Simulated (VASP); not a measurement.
**What goes wrong when the modes of IrO2 are computed with a bad input**

Some phonon runs on IrO2 get a fault in the input on purpose. Which of them show, and how? The starting structure is a measured crystal structure from the Crystallography Open Database.

Method: Kohn-Sham DFT with plane waves and PAW; LDA, in VASP 6.6.1.

The database entry behind the starting cell is an old determination (1926), so it need not match the best structure at ambient conditions.

### Step 1. The structure

The structure is tetragonal, space group P4_2/mnm (No. 136). Conventional cell: a = 4.499 Å, b = 4.499 Å, c = 3.146 Å, α = 90.00°, β = 90.00°, γ = 90.00°. Nearest to Ir lie 6 O at 1.98 Å. Nearest to O lie 3 Ir at 1.98 Å. Farther neighbours and most contacts between anions are not listed.

Coordinates:

```xyz
6
Lattice="4.4990 0.0000 0.0000 0.0000 4.4990 0.0000 0.0000 0.0000 3.1460" Properties=species:S:1:pos:R:3 pbc="T T T"
Ir    2.2495    2.2495    1.5730
Ir    0.0000    0.0000    0.0000
O     3.6487    0.8503    1.5730
O     3.0998    3.0998    0.0000
O     0.8503    3.6487    1.5730
O     1.3992    1.3992    0.0000
```

### Step 2. Reference modes

The cell comes from a relaxation at this level, not shown (62.37 Å³).

The input, INCAR:

```
SYSTEM = IrO2
PREC = Accurate
ENCUT = 520
EDIFF = 1E-08
NELM = 100
ISMEAR = 1
SIGMA = 0.15
LREAL = .FALSE.
ALGO = Normal
GGA = CA
NBANDS = 27
LASPH = .TRUE.
LORBIT = 11
LWAVE = .FALSE.
LCHARG = .FALSE.
KPAR = 8
IBRION = 6
NFREE = 2
POTIM = 0.015
NSW = 1
ISIF = 2
```

The input, POSCAR:

```
IrO2
1.0
    4.4508116342      0.0000000000      0.0000000000
    0.0000000000      4.4508116342      0.0000000000
    0.0000000000      0.0000000000      3.1486963037
Ir O
2 4
Direct
    0.5000000000      0.5000000000      0.5000000000
    0.0000000000      0.0000000000      0.0000000000
    0.8090400112      0.1909599888      0.5000000000
    0.6909599888      0.6909599888      0.0000000000
    0.1909599888      0.8090400112      0.5000000000
    0.3090400112      0.3090400112      0.0000000000
```

The input, KPOINTS:

```
Automatic mesh
0
Gamma
8 8 12
0 0 0
```

PAW data sets: Ir and O (LDA family, release 64).

Command:

```bash
mpirun -np 8 vasp_std
```

Output:

```text
[banner, memory and clock lines left out]
running    8 mpi-ranks, on    1 nodes
 distrk:  each k-point on    1 cores,    8 groups
 distr:  one band on    1 cores,    1 groups

 POSCAR found type information on POSCAR IrO
 POSCAR found :  2 types and       6 ions
|                                                                             |
|           W    W    AA    RRRRR   N    N  II  N    N   GGGG   !!!           |
|           W    W   A  A   R    R  NN   N  II  NN   N  G    G  !!!           |
|           W    W  A    A  R    R  N N  N  II  N N  N  G       !!!           |
|           W WW W  AAAAAA  RRRRR   N  N N  II  N  N N  G  GGG   !            |
|           WW  WW  A    A  R   R   N   NN  II  N   NN  G    G                |
|           W    W  A    A  R    R  N    N  II  N    N   GGGG   !!!           |
|                                                                             |
|     For optimal performance we recommend to set                             |
|       NCORE = 2 up to number-of-cores-per-socket                            |
|     NCORE specifies how many cores store one orbital (NPAR=cpu/NCORE).      |
|     This setting can greatly improve the performance of VASP for DFT.       |
|     The default, NCORE=1 might be grossly inefficient on modern             |
|     multi-core architectures or massively parallel machines. Do your        |
|     Unfortunately you need to use the default for GW and RPA                |
|     calculations (for HF NCORE is supported but not extensively tested      |
|     yet).                                                                   |
|                                                                             |

 LDA part: xc-table for (Slater(with rela. corr.)+CA(PZ))
 , standard interpolation
 POSCAR, INCAR and KPOINTS ok, starting setup
 FFT: planning ... GRIDC
 FFT: planning ... GRID_SOFT
 FFT: planning ... GRID
 WAVECAR not read
 entering main loop
       N       E                     dE             d eps       ncg     rms          rms(c)
DAV:   1     0.469270340827E+03    0.46927E+03   -0.21256E+04  5670   0.156E+03
DAV:   2    -0.244128109560E+01   -0.47171E+03   -0.45558E+03  5762   0.452E+02
DAV:   3    -0.545145328568E+02   -0.52073E+02   -0.50120E+02  7682   0.154E+02
DAV:   4    -0.565266572882E+02   -0.20121E+01   -0.19931E+01  6717   0.296E+01
DAV:   5    -0.565755141411E+02   -0.48857E-01   -0.48827E-01  7454   0.482E+00    0.515E+01
DAV:   6    -0.496072508465E+02    0.69683E+01   -0.35040E+01  8455   0.587E+01    0.220E+01
DAV:   7    -0.489771252073E+02    0.63013E+00   -0.46964E+00  8518   0.280E+01    0.154E+01
DAV:   8    -0.488189201618E+02    0.15821E+00   -0.49965E-01  8804   0.881E+00    0.654E-01
DAV:   9    -0.488151589665E+02    0.37612E-02   -0.34796E-02  6053   0.132E+00    0.359E-01
DAV:  10    -0.488136565156E+02    0.15025E-02   -0.72786E-03  7606   0.939E-01    0.244E-01
DAV:  11    -0.488135485493E+02    0.10797E-03   -0.76402E-04  8202   0.234E-01    0.726E-02
DAV:  12    -0.488135404813E+02    0.80680E-05   -0.45948E-05  6423   0.526E-02    0.681E-03
DAV:  13    -0.488135402589E+02    0.22242E-06   -0.51992E-06  8693   0.222E-02    0.513E-03
DAV:  14    -0.488135401520E+02    0.10689E-06   -0.46492E-07  8667   0.799E-03    0.775E-04
DAV:  15    -0.488135401478E+02    0.42282E-08   -0.24491E-08  4178   0.122E-03
   1 F= -.48813540E+02 E0= -.48814387E+02  d E =0.254071E-02
[... from here on, the cycles between the ionic steps are left out ...]
   2 F= -.48808966E+02 E0= -.48809809E+02  d E =0.253086E-02
   3 F= -.48808966E+02 E0= -.48809809E+02  d E =0.253084E-02
   4 F= -.48808537E+02 E0= -.48809372E+02  d E =0.250655E-02
   5 F= -.48808537E+02 E0= -.48809372E+02  d E =0.250653E-02
   6 F= -.48811273E+02 E0= -.48812101E+02  d E =0.248527E-02
   7 F= -.48811251E+02 E0= -.48812111E+02  d E =0.257768E-02
   8 F= -.48810777E+02 E0= -.48811613E+02  d E =0.250585E-02
 Finite differences progress:
  Degree of freedom:   4/  4
  Displacement:        1/  2
  Total:               7/  8
 bond charge predicted
       N       E                     dE             d eps       ncg     rms          rms(c)
DAV:   1    -0.488052546824E+02    0.55225E-02   -0.36066E+00 11988   0.128E+01    0.422E-01
DAV:   2    -0.488110239158E+02   -0.57692E-02   -0.63028E-02 15243   0.206E+00    0.296E-01
DAV:   3    -0.488108213866E+02    0.20253E-03   -0.11266E-03 15077   0.247E-01    0.145E-01
DAV:   4    -0.488107789228E+02    0.42464E-04   -0.28611E-04 15618   0.145E-01    0.243E-02
DAV:   5    -0.488107797605E+02   -0.83766E-06   -0.66089E-05 14852   0.667E-02    0.157E-02
DAV:   6    -0.488107786405E+02    0.11200E-05   -0.13507E-05 18269   0.313E-02    0.113E-02
DAV:   7    -0.488107772343E+02    0.14062E-05   -0.43817E-06 17283   0.189E-02    0.249E-03
DAV:   8    -0.488107772154E+02    0.18896E-07   -0.76787E-07 14538   0.683E-03    0.772E-04
DAV:   9    -0.488107772163E+02   -0.90313E-09   -0.33251E-08 11790   0.139E-03
   9 F= -.48810777E+02 E0= -.48811613E+02  d E =0.250586E-02
 Finite differences progress:
  Degree of freedom:   4/  4
  Displacement:        2/  2
  Total:               8/  8
```

The job ended after 7.6 min (8 MPI ranks of AMD EPYC 7R43, shared host; peak memory 4.5 GiB; 58 min of CPU time).

The logs omit lines about the potential files and the build; timing stands in the text.

Parts of OUTCAR (step 2):

```text
ion  position               nearest neighbor table
   1  0.500  0.500  0.500-   3 1.95   5 1.95   4 1.98   6 1.98   4 1.98   6 1.98
   2  0.000  0.000  0.000-   4 1.95   6 1.95   5 1.98   3 1.98   3 1.98   5 1.98
   3  0.809  0.191  0.500-   1 1.95   2 1.98   2 1.98
   4  0.691  0.691  0.000-   2 1.95   1 1.98   1 1.98
   5  0.191  0.809  0.500-   1 1.95   2 1.98   2 1.98
   6  0.309  0.309  0.000-   2 1.95   1 1.98   1 1.98

  LATTYP: Found a simple tetragonal cell.
 ALAT       =     4.4508116342
 C/A-ratio  =     0.7074431727

 Subroutine GETGRP returns: Found 16 space group operations
 (whereof  8 operations were pure point group operations)

The static configuration has the point symmetry D_2h.
 The point group associated with its full space group is D_4h.

 Found    105 irreducible k-points:

   k-points           NKPTS =    105   k-points in BZ     NKDIM =    105   number of bands    NBANDS=     27

   dimension x,y,z NGX =    36 NGY =   36 NGZ =   24
   dimension x,y,z NGXF=    72 NGYF=   72 NGZF=   48

   ENCUT  =  520.0 eV  38.22 Ry    6.18 a.u.   8.28  8.28  5.85*2*pi/ulx,y,z

   NELECT =      42.0000    total number of electrons

 k-points in reciprocal lattice and weights: Automatic mesh
   0.00000000  0.00000000  0.00000000       0.001
   0.12500000  0.00000000  0.00000000       0.005
   0.25000000  0.00000000  0.00000000       0.005
   0.37500000  0.00000000  0.00000000       0.005
   0.50000000  0.00000000  0.00000000       0.003
   0.12500000  0.12500000  0.00000000       0.005
   0.25000000  0.12500000  0.00000000       0.010
   0.37500000  0.12500000  0.00000000       0.010
   0.50000000  0.12500000  0.00000000       0.005
[...]
0.50000000  0.37500000  0.50000000       0.005
   0.50000000  0.50000000  0.50000000       0.001

 average (electrostatic) potential at core
       1 -53.4459       2 -53.4464       3 -71.3813       4 -71.3805       5 -71.3807
       6 -71.3805

 E-fermi :   6.3892

 k-point     1 :       0.0000    0.0000    0.0000
  band No.  band energies     occupation
    ...
     17       3.8227      2.00000
     18       3.8285      2.00000
     19       3.9356      2.00000
     20       3.9961      2.00000
     21       4.1290      2.00000
     22       7.2217     -0.00000
     23       7.6994     -0.00000
     24      10.6182      0.00000
     25      10.6334      0.00000
     26      10.7071      0.00000
    ...

 k-point     2 :       0.1250    0.0000    0.0000
  band No.  band energies     occupation
    ...
     17       3.9078      2.00000
     18       3.9872      2.00000
     19       4.1420      2.00000
     20       4.2904      2.00000
     21       4.3668      2.00000
     22       7.4726     -0.00000
     23       7.5894     -0.00000
     24      10.5291      0.00000
     25      10.5564      0.00000
     26      10.9735      0.00000
    ...

 k-point     3 :       0.2500    0.0000    0.0000
  band No.  band energies     occupation
    ...
     17       4.2376      2.00000
     18       4.3603      2.00000
     19       4.6161      2.00000
     20       4.6702      2.00000
     21       4.8451      2.00000
     22       7.1753     -0.00000
     23       8.2325     -0.00000
     24      10.2853      0.00000
     25      10.3605      0.00000
     26      11.5979      0.00000
    ...

  Total        0.0011175      0.0011175      0.0109780     -0.0039607      0.1846521     -0.1846547
  in kB        0.0287050      0.0287050      0.2819835     -0.1017345      4.7430265     -4.7430949
  external PRESSURE =       0.1131311 kB  Pullay stress =       0.0000000 kB

  energy-cutoff  :      520.00
  volume of cell :       62.37
      direct lattice vectors                 reciprocal lattice vectors
     4.450811634  0.000000000  0.000000000     0.224678122  0.000000000  0.000000000
     0.000000000  4.450811634  0.000000000     0.000000000  0.224678122  0.000000000
     0.000000000  0.000000000  3.148696304     0.000000000  0.000000000  0.317591760

 POSITION                                       TOTAL-FORCE (eV/Angst)
 -----------------------------------------------------------------------------------
      2.22541      2.22541      1.57435         0.000215     -0.000215     -0.099806
      0.00000      0.00000      0.00000         0.004494     -0.004494     -0.292578
      3.60088      0.84993      1.55935        -0.004714      0.004714      0.368464
      3.07533      3.07533      0.00000        -0.000280     -0.000135     -0.017115
      0.84993      3.60088      1.57435         0.000150     -0.000150      0.058150
      1.37548      1.37548      0.00000         0.000135      0.000280     -0.017115
 -----------------------------------------------------------------------------------
    total drift:                               -0.000042      0.000042     -0.000081

  FREE ENERGIE OF THE ION-ELECTRON SYSTEM (eV)
  ---------------------------------------------------
  free  energy   TOTEN  =       -48.8107772163 eV

  energy  without entropy=      -48.8132830795  energy(sigma->0) =      -48.81161250

 Eigenvectors and eigenvalues of the dynamical matrix
 ----------------------------------------------------

   1 f  =   23.406142 THz   147.065126 2PiTHz  780.744847 cm-1    96.799980 meV
             X         Y         Z           dx          dy          dz
      2.225406  2.225406  1.574348     0.148253   -0.066066   -0.000000
      0.000000  0.000000  0.000000     0.175850   -0.115365   -0.000000
      3.600885  0.849927  1.574348    -0.456144    0.470320    0.000000
      3.075333  3.075333  0.000000    -0.105619   -0.155848    0.000000
      0.849927  3.600885  1.574348    -0.456144    0.470320    0.000000
      1.375479  1.375479  0.000000    -0.105619   -0.155848    0.000000

   2 f  =   23.406142 THz   147.065126 2PiTHz  780.744847 cm-1    96.799980 meV
             X         Y         Z           dx          dy          dz
      2.225406  2.225406  1.574348    -0.115365   -0.175850    0.000000
      0.000000  0.000000  0.000000    -0.066066   -0.148253    0.000000
      3.600885  0.849927  1.574348    -0.155848    0.105619    0.000000
      3.075333  3.075333  0.000000     0.470320    0.456144   -0.000000
      0.849927  3.600885  1.574348    -0.155848    0.105619   -0.000000
      1.375479  1.375479  0.000000     0.470320    0.456144   -0.000000

   3 f  =   23.278919 THz   146.265762 2PiTHz  776.501157 cm-1    96.273830 meV
             X         Y         Z           dx          dy          dz
      2.225406  2.225406  1.574348     0.000000    0.000000   -0.000000
      0.000000  0.000000  0.000000     0.000000    0.000000   -0.000000
      3.600885  0.849927  1.574348    -0.353553    0.353553    0.000000
      3.075333  3.075333  0.000000     0.353553    0.353553    0.000000
      0.849927  3.600885  1.574348     0.353553   -0.353553   -0.000000
      1.375479  1.375479  0.000000    -0.353553   -0.353553    0.000000

   4 f  =   23.033098 THz   144.721224 2PiTHz  768.301457 cm-1    95.257197 meV
             X         Y         Z           dx          dy          dz
      2.225406  2.225406  1.574348    -0.000000   -0.000000    0.000000
      0.000000  0.000000  0.000000    -0.000000   -0.000000    0.000000
      3.600885  0.849927  1.574348    -0.353553    0.353553   -0.000000
      3.075333  3.075333  0.000000    -0.353553   -0.353553   -0.000000
      0.849927  3.600885  1.574348     0.353553   -0.353553    0.000000
      1.375479  1.375479  0.000000     0.353553    0.353553   -0.000000

   5 f  =   21.998619 THz   138.221400 2PiTHz  733.794948 cm-1    90.978937 meV
             X         Y         Z           dx          dy          dz
      2.225406  2.225406  1.574348    -0.000000   -0.000000   -0.127358
      0.000000  0.000000  0.000000    -0.000000   -0.000000    0.127358
      3.600885  0.849927  1.574348     0.000000   -0.000000   -0.491823
      3.075333  3.075333  0.000000    -0.000000   -0.000000    0.491823
      0.849927  3.600885  1.574348    -0.000000    0.000000   -0.491823
      1.375479  1.375479  0.000000     0.000000    0.000000    0.491823

   6 f  =   21.589389 THz   135.650129 2PiTHz  720.144488 cm-1    89.286497 meV
             X         Y         Z           dx          dy          dz
      2.225406  2.225406  1.574348     0.000000    0.000000    0.267156
      0.000000  0.000000  0.000000     0.000000    0.000000    0.267156
      3.600885  0.849927  1.574348     0.000000   -0.000000   -0.462941
      3.075333  3.075333  0.000000     0.000000    0.000000   -0.462941
      0.849927  3.600885  1.574348    -0.000000    0.000000   -0.462941
      1.375479  1.375479  0.000000    -0.000000   -0.000000   -0.462941

   7 f  =   17.776495 THz   111.693013 2PiTHz  592.960052 cm-1    73.517644 meV
             X         Y         Z           dx          dy          dz
      2.225406  2.225406  1.574348    -0.000000    0.000000   -0.000000
      0.000000  0.000000  0.000000    -0.000000   -0.000000    0.000000
      3.600885  0.849927  1.574348    -0.000000   -0.000000    0.002605
      3.075333  3.075333  0.000000     0.000000   -0.000000    0.707102
      0.849927  3.600885  1.574348     0.000000    0.000000   -0.002605
      1.375479  1.375479  0.000000     0.000000   -0.000000   -0.707102

   8 f  =   17.776495 THz   111.693013 2PiTHz  592.960052 cm-1    73.517644 meV
             X         Y         Z           dx          dy          dz
      2.225406  2.225406  1.574348     0.000000   -0.000000   -0.000000
      0.000000  0.000000  0.000000     0.000000   -0.000000   -0.000000
      3.600885  0.849927  1.574348     0.000000   -0.000000    0.707102
      3.075333  3.075333  0.000000    -0.000000   -0.000000   -0.002605
      0.849927  3.600885  1.574348    -0.000000    0.000000   -0.707102
      1.375479  1.375479  0.000000    -0.000000    0.000000    0.002605

   9 f  =   11.239268 THz    70.618403 2PiTHz  374.901622 cm-1    46.481856 meV
             X         Y         Z           dx          dy          dz
      2.225406  2.225406  1.574348    -0.192154    0.126237   -0.000000
      0.000000  0.000000  0.000000    -0.188386   -0.120423   -0.000000
      3.600885  0.849927  1.574348     0.324359    0.335010   -0.000000
      3.075333  3.075333  0.000000     0.334748   -0.345078   -0.000000
      0.849927  3.600885  1.574348     0.324359    0.335010   -0.000000
      1.375479  1.375479  0.000000     0.334748   -0.345078    0.000000

  10 f  =   11.239268 THz    70.618403 2PiTHz  374.901622 cm-1    46.481856 meV
             X         Y         Z           dx          dy          dz
      2.225406  2.225406  1.574348    -0.120423    0.188386   -0.000000
      0.000000  0.000000  0.000000     0.126237    0.192154    0.000000
      3.600885  0.849927  1.574348    -0.345078   -0.334748    0.000000
      3.075333  3.075333  0.000000     0.335010   -0.324359   -0.000000
      0.849927  3.600885  1.574348    -0.345078   -0.334748    0.000000
      1.375479  1.375479  0.000000     0.335010   -0.324359   -0.000000

  11 f  =   11.165512 THz    70.154978 2PiTHz  372.441375 cm-1    46.176824 meV
             X         Y         Z           dx          dy          dz
      2.225406  2.225406  1.574348     0.000000   -0.000000   -0.000000
      0.000000  0.000000  0.000000     0.000000    0.000000   -0.000000
      3.600885  0.849927  1.574348    -0.353553   -0.353553   -0.000000
      3.075333  3.075333  0.000000    -0.353553    0.353553   -0.000000
      0.849927  3.600885  1.574348     0.353553    0.353553   -0.000000
      1.375479  1.375479  0.000000     0.353553   -0.353553    0.000000

  12 f  =    7.301016 THz    45.873639 2PiTHz  243.535692 cm-1    30.194564 meV
             X         Y         Z           dx          dy          dz
      2.225406  2.225406  1.574348     0.505977    0.514956   -0.000000
      0.000000  0.000000  0.000000    -0.468505   -0.478189    0.000000
      3.600885  0.849927  1.574348    -0.084803   -0.085199    0.000000
      3.075333  3.075333  0.000000     0.020063    0.021676    0.000000
      0.849927  3.600885  1.574348    -0.084803   -0.085199    0.000000
      1.375479  1.375479  0.000000     0.020063    0.021676   -0.000000

  13 f  =    7.301016 THz    45.873639 2PiTHz  243.535692 cm-1    30.194564 meV
             X         Y         Z           dx          dy          dz
      2.225406  2.225406  1.574348    -0.478189    0.468505    0.000000
      0.000000  0.000000  0.000000     0.514956   -0.505977   -0.000000
      3.600885  0.849927  1.574348     0.021676   -0.020063    0.000000
      3.075333  3.075333  0.000000    -0.085199    0.084803    0.000000
      0.849927  3.600885  1.574348     0.021676   -0.020063   -0.000000
      1.375479  1.375479  0.000000    -0.085199    0.084803    0.000000
    [... 42 further lines ...]
      3.075333  3.075333  0.000000     0.074536    0.173552   -0.000000
      0.849927  3.600885  1.574348     0.074664    0.173607   -0.000000
      1.375479  1.375479  0.000000     0.074536    0.173552   -0.000000

 ELASTIC MODULI CONTR FROM IONIC RELAXATION (kBar)
 Direction    XX          YY          ZZ          XY          YZ          ZX
 --------------------------------------------------------------------------------
 XX        -211.3271    -88.2258    396.3477      0.0000      0.0000     -0.0000
 YY         -88.2258   -211.3271    396.3477      0.0000     -0.0000      0.0000
 ZZ         396.3477    396.3477  -1048.8399     -0.0000      0.0000      0.0000
 XY           0.0000      0.0000     -0.0000    -56.2770      0.0000     -0.0000
 YZ           0.0000     -0.0000      0.0000      0.0000   -752.5550     -0.0000
 ZX          -0.0000      0.0000      0.0000     -0.0000     -0.0000   -752.5765
 --------------------------------------------------------------------------------

 total charge
# of ion       s       p       d       tot
------------------------------------------
    1        0.647   0.878   6.938   8.464
    2        0.647   0.878   6.938   8.464
    3        1.541   3.457   0.000   4.998
    4        1.541   3.457   0.000   4.998
    5        1.541   3.457   0.000   4.998
    6        1.541   3.457   0.000   4.998
--------------------------------------------------
tot          7.459  15.584  13.877  36.920

[... 3 further parts left out ...]
```

This run has no spin polarisation, although Ir can carry a moment. The last energy, forces, stress and levels in OUTCAR belong to the last displaced cell, not to the cell of POSCAR.

Reference: the zone-centre modes are at the top Eu (3) 780.7, A1g 776.5, B2g 768.3, B1u (2) 733.8 cm⁻¹, at the bottom A2g 372.4, Eu (1) 243.5, B1u (1) 188.5, B1g 175.0 cm⁻¹, with 3 more of the listed ones between.

(Continued in part 2 of 2.)

[Lines on the potential files, build, host, timing and source positions are cut from VASP's logs without a mark.]

[Logs are printed without paths, hosts, clocks, repeated set-up lines and the standing remarks that a program may print on its own settings, such as how far it seeks lower states.]

[Hosts, paths, dates, database ids (printed as entryN), source tags and the programs' standing remarks are cut or masked in the printed files.]
